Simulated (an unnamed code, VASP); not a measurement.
# Cross-check of CeIn3 between VASP and the unnamed code

Wanted: the spread between two codes on one cell, functional and k mesh.

Method: plane waves, with VASP 6.6.1 beside it; single point at PBEsol, single point at PBE and single point at PBEsol, DFT+U, in the unnamed code.

In doubt: a part-filled 4f shell, where there is one, can sit in one of many states, so energies may not be the lowest and differences between runs may mislead; derivatives with an open 4f shell can jump between states, which bears on forces and vibrations.

## Step 1: Starting point

It takes space group Pm-3m (No. 221, cubic). The conventional cell has a = 4.691 Å, b = 4.691 Å, c = 4.691 Å, α = 90.00°, β = 90.00°, γ = 90.00°. Nearest to Ce lie 12 In at 3.32 Å. In has 4 Ce at 3.32 Å and 8 In at 3.32 Å nearest. Nearest to In lie 4 Ce at 3.32 Å and 8 In at 3.32 Å. Farther neighbours are not listed.

As a file:

```cif
data_structure
_symmetry_space_group_name_H-M 'P 1'
_symmetry_Int_Tables_number 1
_cell_length_a 4.6907
_cell_length_b 4.6907
_cell_length_c 9.3815
_cell_angle_alpha 90.000
_cell_angle_beta 90.000
_cell_angle_gamma 90.000
_cell_volume 206.42
loop_
_atom_site_label
_atom_site_type_symbol
_atom_site_fract_x
_atom_site_fract_y
_atom_site_fract_z
_atom_site_occupancy
Ce1 Ce 0.00000 0.00000 0.00000 1
Ce2 Ce 0.00000 0.00000 0.50000 1
In3 In 0.50000 0.50000 0.00000 1
In4 In 0.50000 0.50000 0.50000 1
In5 In 0.50000 0.00000 0.25000 1
In6 In 0.50000 0.00000 0.75000 1
In7 In 0.00000 0.50000 0.25000 1
In8 In 0.00000 0.50000 0.75000 1
```

## Step 2: VASP: single point, PBEsol

A single point gives forces, pressure and levels at one fixed geometry, so differences don't come from the geometry; what else differs is listed under the comparison.

Lines of VASP's logs that name or quote its potential files are left out.

File INCAR:

```
SYSTEM = CeIn3
PREC = Accurate
ENCUT = 400
EDIFF = 1E-06
NELM = 150
ISMEAR = 1
SIGMA = 0.15
LREAL = .FALSE.
ALGO = Normal
GGA = PS
NBANDS = 67
ISPIN = 2
MAGMOM = 1 -1 0 0 0 0 0 0
LMAXMIX = 6
AMIX = 0.2
BMIX = 1E-04
AMIX_MAG = 0.8
BMIX_MAG = 1E-04
LORBIT = 11
LWAVE = .FALSE.
LCHARG = .FALSE.
KPAR = 4
```

File POSCAR:

```
CeIn3
1.0
    4.6907400000      0.0000000000      0.0000000000
    0.0000000000      4.6907400000      0.0000000000
    0.0000000000      0.0000000000      9.3814800000
Ce In
2 6
Direct
    0.0000000000      0.0000000000      0.0000000000
    0.0000000000      0.0000000000      0.5000000000
    0.5000000000      0.5000000000      0.0000000000
    0.5000000000      0.5000000000      0.5000000000
    0.5000000000      0.0000000000      0.2500000000
    0.5000000000      0.0000000000      0.7500000000
    0.0000000000      0.5000000000      0.2500000000
    0.0000000000      0.5000000000      0.7500000000
```

File KPOINTS:

```
Automatic mesh
0
Gamma
8 8 4
0 0 0
```

PAW data sets: Ce and In_d (PBE family, release 64).

Launch:

```
$ mpirun -np 4 vasp_std
```

Numbers of over 12 decimals in the logs are rounded to 6 here.

Log:

```text
[banner, memory and clock lines left out]
running    4 mpi-ranks, on    1 nodes
 distrk:  each k-point on    1 cores,    4 groups
 distr:  one band on    1 cores,    1 groups

 POSCAR found type information on POSCAR CeIn
 POSCAR found :  2 types and       8 ions
|                                                                             |
|               ----> ADVICE to this user running VASP <----                  |
|                                                                             |
|     You enforced a specific xc type in the INCAR file but a different       |
|     [... a line on the potential file left out ...]
|     I HOPE YOU KNOW WHAT YOU ARE DOING!                                     |
|                                                                             |

 LDA part: xc-table for (Slater+PW92), standard interpolation
 POSCAR, INCAR and KPOINTS ok, starting setup
 FFT: planning ... GRIDC
 FFT: planning ... GRID_SOFT
 FFT: planning ... GRID
 WAVECAR not read
 entering main loop
       N       E                     dE             d eps       ncg     rms          rms(c)
DAV:   1     0.105640227947E+04    0.10564E+04   -0.38142E+04 12060   0.178E+03
DAV:   2     0.189691645983E+03   -0.86671E+03   -0.80755E+03 12060   0.427E+02
DAV:   3    -0.125266067277E+02   -0.20222E+03   -0.19165E+03 14873   0.215E+02
DAV:   4    -0.341680376011E+02   -0.21641E+02   -0.20253E+02 15134   0.696E+01
DAV:   5    -0.354983799451E+02   -0.13303E+01   -0.13190E+01 21416   0.137E+01    0.986E+00
DAV:   6    -0.348151287351E+02    0.68325E+00   -0.18803E+00 16922   0.801E+00    0.627E+00
DAV:   7    -0.344488234562E+02    0.36631E+00   -0.24617E+00 17072   0.893E+00    0.252E+00
DAV:   8    -0.344786090757E+02   -0.29786E-01   -0.38381E-01 18766   0.314E+00    0.272E+00
DAV:   9    -0.344589703764E+02    0.19639E-01   -0.48613E-02 19905   0.109E+00    0.137E+00
DAV:  10    -0.344467293919E+02    0.12241E-01   -0.33782E-02 15381   0.106E+00    0.868E-01
DAV:  11    -0.344462842534E+02    0.44514E-03   -0.10583E-02 20024   0.475E-01    0.278E-01
DAV:  12    -0.344462116835E+02    0.72570E-04   -0.17066E-03 17632   0.175E-01    0.701E-02
DAV:  13    -0.344462045257E+02    0.71578E-05   -0.25916E-04 20414   0.637E-02    0.378E-02
DAV:  14    -0.344462043010E+02    0.22469E-06   -0.32678E-05 18896   0.315E-02    0.397E-02
DAV:  15    -0.344462005943E+02    0.37067E-05   -0.14326E-05 15235   0.160E-02    0.224E-02
DAV:  16    -0.344462025863E+02   -0.19920E-05   -0.52126E-06 13096   0.891E-03    0.792E-03
DAV:  17    -0.344462014819E+02    0.11044E-05   -0.10430E-06  7171   0.596E-03    0.452E-03
DAV:  18    -0.344462015285E+02   -0.46546E-07   -0.48275E-07  7123   0.351E-03
   1 F= -.34446202E+02 E0= -.34451517E+02  d E =0.159462E-01  mag=    -0.0000
```

Parts of OUTCAR (step 2):

```text
ion  position               nearest neighbor table
   1  0.000  0.000  0.000-   3 3.32   5 3.32   6 3.32   7 3.32   8 3.32   3 3.32   7 3.32   8 3.32
                             3 3.32   5 3.32   6 3.32   3 3.32
   2  0.000  0.000  0.500-   4 3.32   5 3.32   6 3.32   7 3.32   8 3.32   4 3.32   7 3.32   8 3.32
                             4 3.32   5 3.32   6 3.32   4 3.32
   3  0.500  0.500  0.000-   1 3.32   5 3.32   6 3.32   7 3.32   8 3.32   1 3.32   5 3.32   6 3.32
                             1 3.32   7 3.32   8 3.32   1 3.32
   4  0.500  0.500  0.500-   2 3.32   5 3.32   6 3.32   7 3.32   8 3.32   2 3.32   5 3.32   6 3.32
                             2 3.32   7 3.32   8 3.32   2 3.32
   5  0.500  0.000  0.250-   1 3.32   2 3.32   3 3.32   4 3.32   7 3.32   3 3.32   4 3.32   7 3.32
                             1 3.32   2 3.32   7 3.32   7 3.32
   6  0.500  0.000  0.750-   1 3.32   2 3.32   3 3.32   4 3.32   8 3.32   3 3.32   4 3.32   8 3.32
                             1 3.32   2 3.32   8 3.32   8 3.32
   7  0.000  0.500  0.250-   1 3.32   2 3.32   3 3.32   4 3.32   5 3.32   1 3.32   2 3.32   5 3.32
                             3 3.32   4 3.32   5 3.32   5 3.32
   8  0.000  0.500  0.750-   1 3.32   2 3.32   3 3.32   4 3.32   6 3.32   1 3.32   2 3.32   6 3.32
                             3 3.32   4 3.32   6 3.32   6 3.32

  LATTYP: Found a simple tetragonal cell.
 ALAT       =     4.6907400000
 C/A-ratio  =     2.0000000000

 Subroutine GETGRP returns: Found 16 space group operations
 (whereof 16 operations were pure point group operations)

The static configuration has the point symmetry D_4h.

 Found     45 irreducible k-points:

   k-points           NKPTS =     45   k-points in BZ     NKDIM =     45   number of bands    NBANDS=     67

   dimension x,y,z NGX =    32 NGY =   32 NGZ =   64
   dimension x,y,z NGXF=    64 NGYF=   64 NGZF=  128

   ENCUT  =  400.0 eV  29.40 Ry    5.42 a.u.   7.65  7.65 15.30*2*pi/ulx,y,z

   NELECT =     102.0000    total number of electrons

 k-points in reciprocal lattice and weights: Automatic mesh
   0.00000000  0.00000000  0.00000000       0.004
   0.12500000  0.00000000  0.00000000       0.016
   0.25000000  0.00000000  0.00000000       0.016
   0.37500000  0.00000000  0.00000000       0.016
   0.50000000  0.00000000  0.00000000       0.008
   0.12500000  0.12500000  0.00000000       0.016
   0.25000000  0.12500000  0.00000000       0.031
   0.37500000  0.12500000  0.00000000       0.031
   0.50000000  0.12500000  0.00000000       0.016
[...]
0.50000000  0.37500000  0.50000000       0.016
   0.50000000  0.50000000  0.50000000       0.004

 average (electrostatic) potential at core
       1 -75.9801       2 -75.9801       3 -92.8733       4 -92.8733       5 -92.8788
       6 -92.8788       7 -92.8788       8 -92.8788

 E-fermi :   7.9043

 spin component 1
 k-point     1 :       0.0000    0.0000    0.0000
  band No.  band energies     occupation
    ...
     46       6.5051      1.00000
     47       6.7571      1.00000
     48       6.7577      1.00000
     49       6.7577      1.00000
     50       6.8496      1.00000
     51       7.9110      0.46207
     52       7.9110      0.46207
     53       8.0633     -0.03029
     54       8.1914     -0.01045
     55       8.2228     -0.00526
    ...

 k-point     2 :       0.1250    0.0000    0.0000
  band No.  band energies     occupation
    ...
     48       6.7410      1.00000
     49       7.1240      1.00000
     50       7.3430      1.00000
     51       7.8717      0.67914
     52       7.9016      0.51534
     53       8.0923     -0.03534
     54       8.1794     -0.01317
     55       8.1857     -0.01169
     56       8.1972     -0.00928
     57       8.2189     -0.00576
    ...

 k-point     3 :       0.2500    0.0000    0.0000
  band No.  band energies     occupation
    ...
     48       6.8911      1.00000
     49       7.7277      1.03509
     50       7.7721      1.00803
     51       7.8149      0.91807
     52       7.8453      0.80610
     53       8.0623     -0.02981
     54       8.1205     -0.03015
     55       8.1835     -0.01219
     56       8.2047     -0.00793
     57       8.2319     -0.00422
    ...

 k-point     4 :       0.3750    0.0000    0.0000
  band No.  band energies     occupation
    ...
     46       6.5598      1.00000
     47       6.5602      1.00000
     48       7.2750      1.00000
     49       7.3003      1.00000
     50       7.6316      1.01375
     51       7.9105      0.46524
     52       7.9926      0.08505
     53       8.0366     -0.00815
     54       8.1672     -0.01632
     55       8.1762     -0.01394
    ...

 k-point     5 :       0.5000    0.0000    0.0000
  band No.  band energies     occupation
    ...
     46       6.5059      1.00000
     47       6.5062      1.00000
     48       6.8488      1.00000
     49       7.5056      1.00056
     50       7.5111      1.00066
     51       7.9334      0.33907
     52       7.9899      0.09359
     53       8.0799     -0.03497
     54       8.1194     -0.03047
     55       8.1698     -0.01562
    ...

 k-point     6 :       0.1250    0.1250    0.0000
  band No.  band energies     occupation
    ...
     47       6.7102      1.00000
     48       6.7462      1.00000
     49       7.5712      1.00367
     50       7.5761      1.00416
     51       7.7414      1.03188
     52       7.9423      0.29310
     53       7.9544      0.23421
     54       8.1671     -0.01634
     55       8.1955     -0.00961
     56       8.2179     -0.00590
    ...

  Total       -3.5661416     -3.5661416     -3.4922109      0.0000000      0.0000000      0.0000000
  in kB      -27.6792988    -27.6792988    -27.1054718      0.0000000      0.0000000      0.0000000
  external PRESSURE =     -27.4880231 kB  Pullay stress =       0.0000000 kB

  energy-cutoff  :      400.00
  volume of cell :      206.42
      direct lattice vectors                 reciprocal lattice vectors
     4.690740000  0.000000000  0.000000000     0.213185979  0.000000000  0.000000000
     0.000000000  4.690740000  0.000000000     0.000000000  0.213185979  0.000000000
     0.000000000  0.000000000  9.381480000     0.000000000  0.000000000  0.106592990

 POSITION                                       TOTAL-FORCE (eV/Angst)
 -----------------------------------------------------------------------------------
      0.00000      0.00000      0.00000         0.000000      0.000000     -0.000000
      0.00000      0.00000      4.69074         0.000000      0.000000     -0.000000
      2.34537      2.34537      0.00000         0.000000     -0.000000      0.000000
      2.34537      2.34537      4.69074         0.000000     -0.000000      0.000000
      2.34537      0.00000      2.34537         0.000000     -0.000000     -0.000000
      2.34537      0.00000      7.03611         0.000000     -0.000000     -0.000000
      0.00000      2.34537      2.34537        -0.000000      0.000000     -0.000000
      0.00000      2.34537      7.03611        -0.000000      0.000000     -0.000000
 -----------------------------------------------------------------------------------
    total drift:                                0.000000      0.000000     -0.000000

  FREE ENERGIE OF THE ION-ELECTRON SYSTEM (eV)
  ---------------------------------------------------
  free  energy   TOTEN  =       -34.4462015285 eV

  energy  without entropy=      -34.4621477132  energy(sigma->0) =      -34.45151692

 total charge
# of ion       s       p       d       f       tot
--------------------------------------------------
    1        1.994   5.675   0.935   0.989   9.592
    2        1.994   5.675   0.935   0.989   9.592
    3        0.931   0.644   9.842   0.000  11.417
    4        0.931   0.644   9.842   0.000  11.417
    5        0.930   0.644   9.842   0.000  11.416
    6        0.930   0.644   9.842   0.000  11.416
    7        0.930   0.644   9.842   0.000  11.416
    8        0.930   0.644   9.842   0.000  11.416
--------------------------------------------------
tot          9.571  15.213  60.922   1.977  87.682

 magnetization (x)
# of ion       s       p       d       f       tot
--------------------------------------------------
    1       -0.001  -0.002   0.018   0.679   0.694
    2        0.001   0.002  -0.018  -0.679  -0.694
    3        0.000   0.011   0.000   0.000   0.012
    4       -0.000  -0.011  -0.000   0.000  -0.012
    5        0.000   0.000   0.000   0.000   0.000
    6        0.000   0.000   0.000   0.000   0.000
    7        0.000   0.000   0.000   0.000   0.000
    8        0.000   0.000   0.000   0.000   0.000
--------------------------------------------------
tot          0.000   0.000   0.000   0.000   0.000

[... 1 further part left out ...]
```

Without U or exact exchange, f electrons of an open shell come out too delocalised. LASPH is off, so gradient terms of the non-spherical density inside the spheres are left out; for open d or f shells this can shift gaps and moments.

(Continued in part 2 of 3.)

[Lines on the potential files, build, host, timing and source positions are cut from VASP's logs without a mark.]

[Logs are printed without paths, hosts, clocks, repeated set-up lines and the standing remarks that a program may print on its own settings, such as how far it seeks lower states.]

[Hosts, paths, dates, database ids (printed as entryN), source tags and the programs' standing remarks are cut or masked in the printed files.]
